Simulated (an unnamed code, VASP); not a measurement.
**Two plane-wave programs on Si**

INCAR

```
  PREC = Accurate
  ENCUT = 520
  EDIFF = 1E-6
  ISMEAR = 0
  SIGMA = 0.05
  LREAL = F
  LASPH = T
  NELM = 100
  ALGO = Normal
  ISIF = 2
  LWAVE = F
  LCHARG = F
  GGA = PE
  NBANDS = 16
```

File KPOINTS:

```
regular mesh
0
Gamma
  8 8 6
```

POSCAR

```
Si
1.0
    0.0000000000     -2.6890902545     -2.6890902545
    0.0000000000      2.6890902545     -2.6890902545
    5.3781805090      0.0000000000      0.0000000000
Si
4
Direct
    0.5059494685      0.5219083380      0.0000000000
   -0.0059494685     -0.0219083380      0.5000000000
    1.0059494685      0.4780916620      0.2500000000
    0.4940505315      0.0219083380      0.7500000000
```

Input for the unnamed code:

```yaml
crystal:
  lattice:
    - [0.0, -2.6890902545, -2.6890902545]
    - [0.0, 2.6890902545, -2.6890902545]
    - [5.378180509, 0.0, 0.0]
  atoms:
    - { symbol: Si, position: [0.5059494685, 0.521908338, 0.0] }
    - { symbol: Si, position: [-0.0059494685, -0.021908338, 0.5] }
    - { symbol: Si, position: [1.0059494685, 0.478091662, 0.25] }
    - { symbol: Si, position: [0.4940505315, 0.021908338, 0.75] }
basis:
  ecutwfc: 420
kpoints:
  mp_grid: { grid: [8, 8, 6] }
hamiltonian:
  xc: pbe
  pseudopotentials: { kind: paw, paw: { folder: soft_1 } }
scf:
  occupations: { method: gaussian, width: 0.05 }
output:
  forces: true
  stress: true
  eigenvalues: true
```

Change from the starting cell: mode 4 frozen in at -0.088 Å, equal normal strain along x, y and z -0.0167.

Alike in both runs: task single point; functional PBE; k mesh 8 × 8 × 6; occupations gaussian, width 0.05 eV; no spin polarisation.

```csv
,VASP,unnamed code
version,VASP 6.6.1,unnamed code
potentials or method,"VASP PAW PBE potentials, release 64 (Si), cutoff 520 eV","scalar-relativistic, plane waves, PAW"
valence electrons in the cell,16,16
```

VASP gave:

```
gap on the k mesh at the Fermi level (eV)                     : 0.52
least direct gap on the mesh (eV)                             : 0.64
pressure (GPa)                                                : 4.6
traceless stress, the component that is largest in VASP (GPa) : -0.17
rms of the force components (eV/Å)                            : 0.100
```

Q: What did the unnamed code give for the same quantities?

A: gap on the k mesh at the Fermi level (eV): 0.52; least direct gap on the mesh (eV): 0.64; pressure (GPa): 4.7; traceless stress, the component that is largest in VASP (GPa): -0.17; rms of the force components (eV/Å): 0.099.

Atom by atom the forces differ by 0.001 eV/Å (rms over components). The functional is the same, so the differences come from potentials, cutoffs and numerics.

How long it took:

|  | unnamed code | VASP |
| --- | --- | --- |
| wall time | 17 s | not given |
| run on | 1 thread | 1 core |
| processor | Arm Neoverse N1 | Intel Xeon 6975P-C (Granite Rapids) |
| launch command | `dft run input.yaml --threads 1 --pin off --max-ram 2048MiB --backend cpu --events-out ev --progress --plain --runs-dir out` | `mpirun -np 1 vasp_std > vasp.out` |

Each time is that of a single run on a shared host, so it is rough. A time includes anything else that the run computed. The unnamed code was a development build.
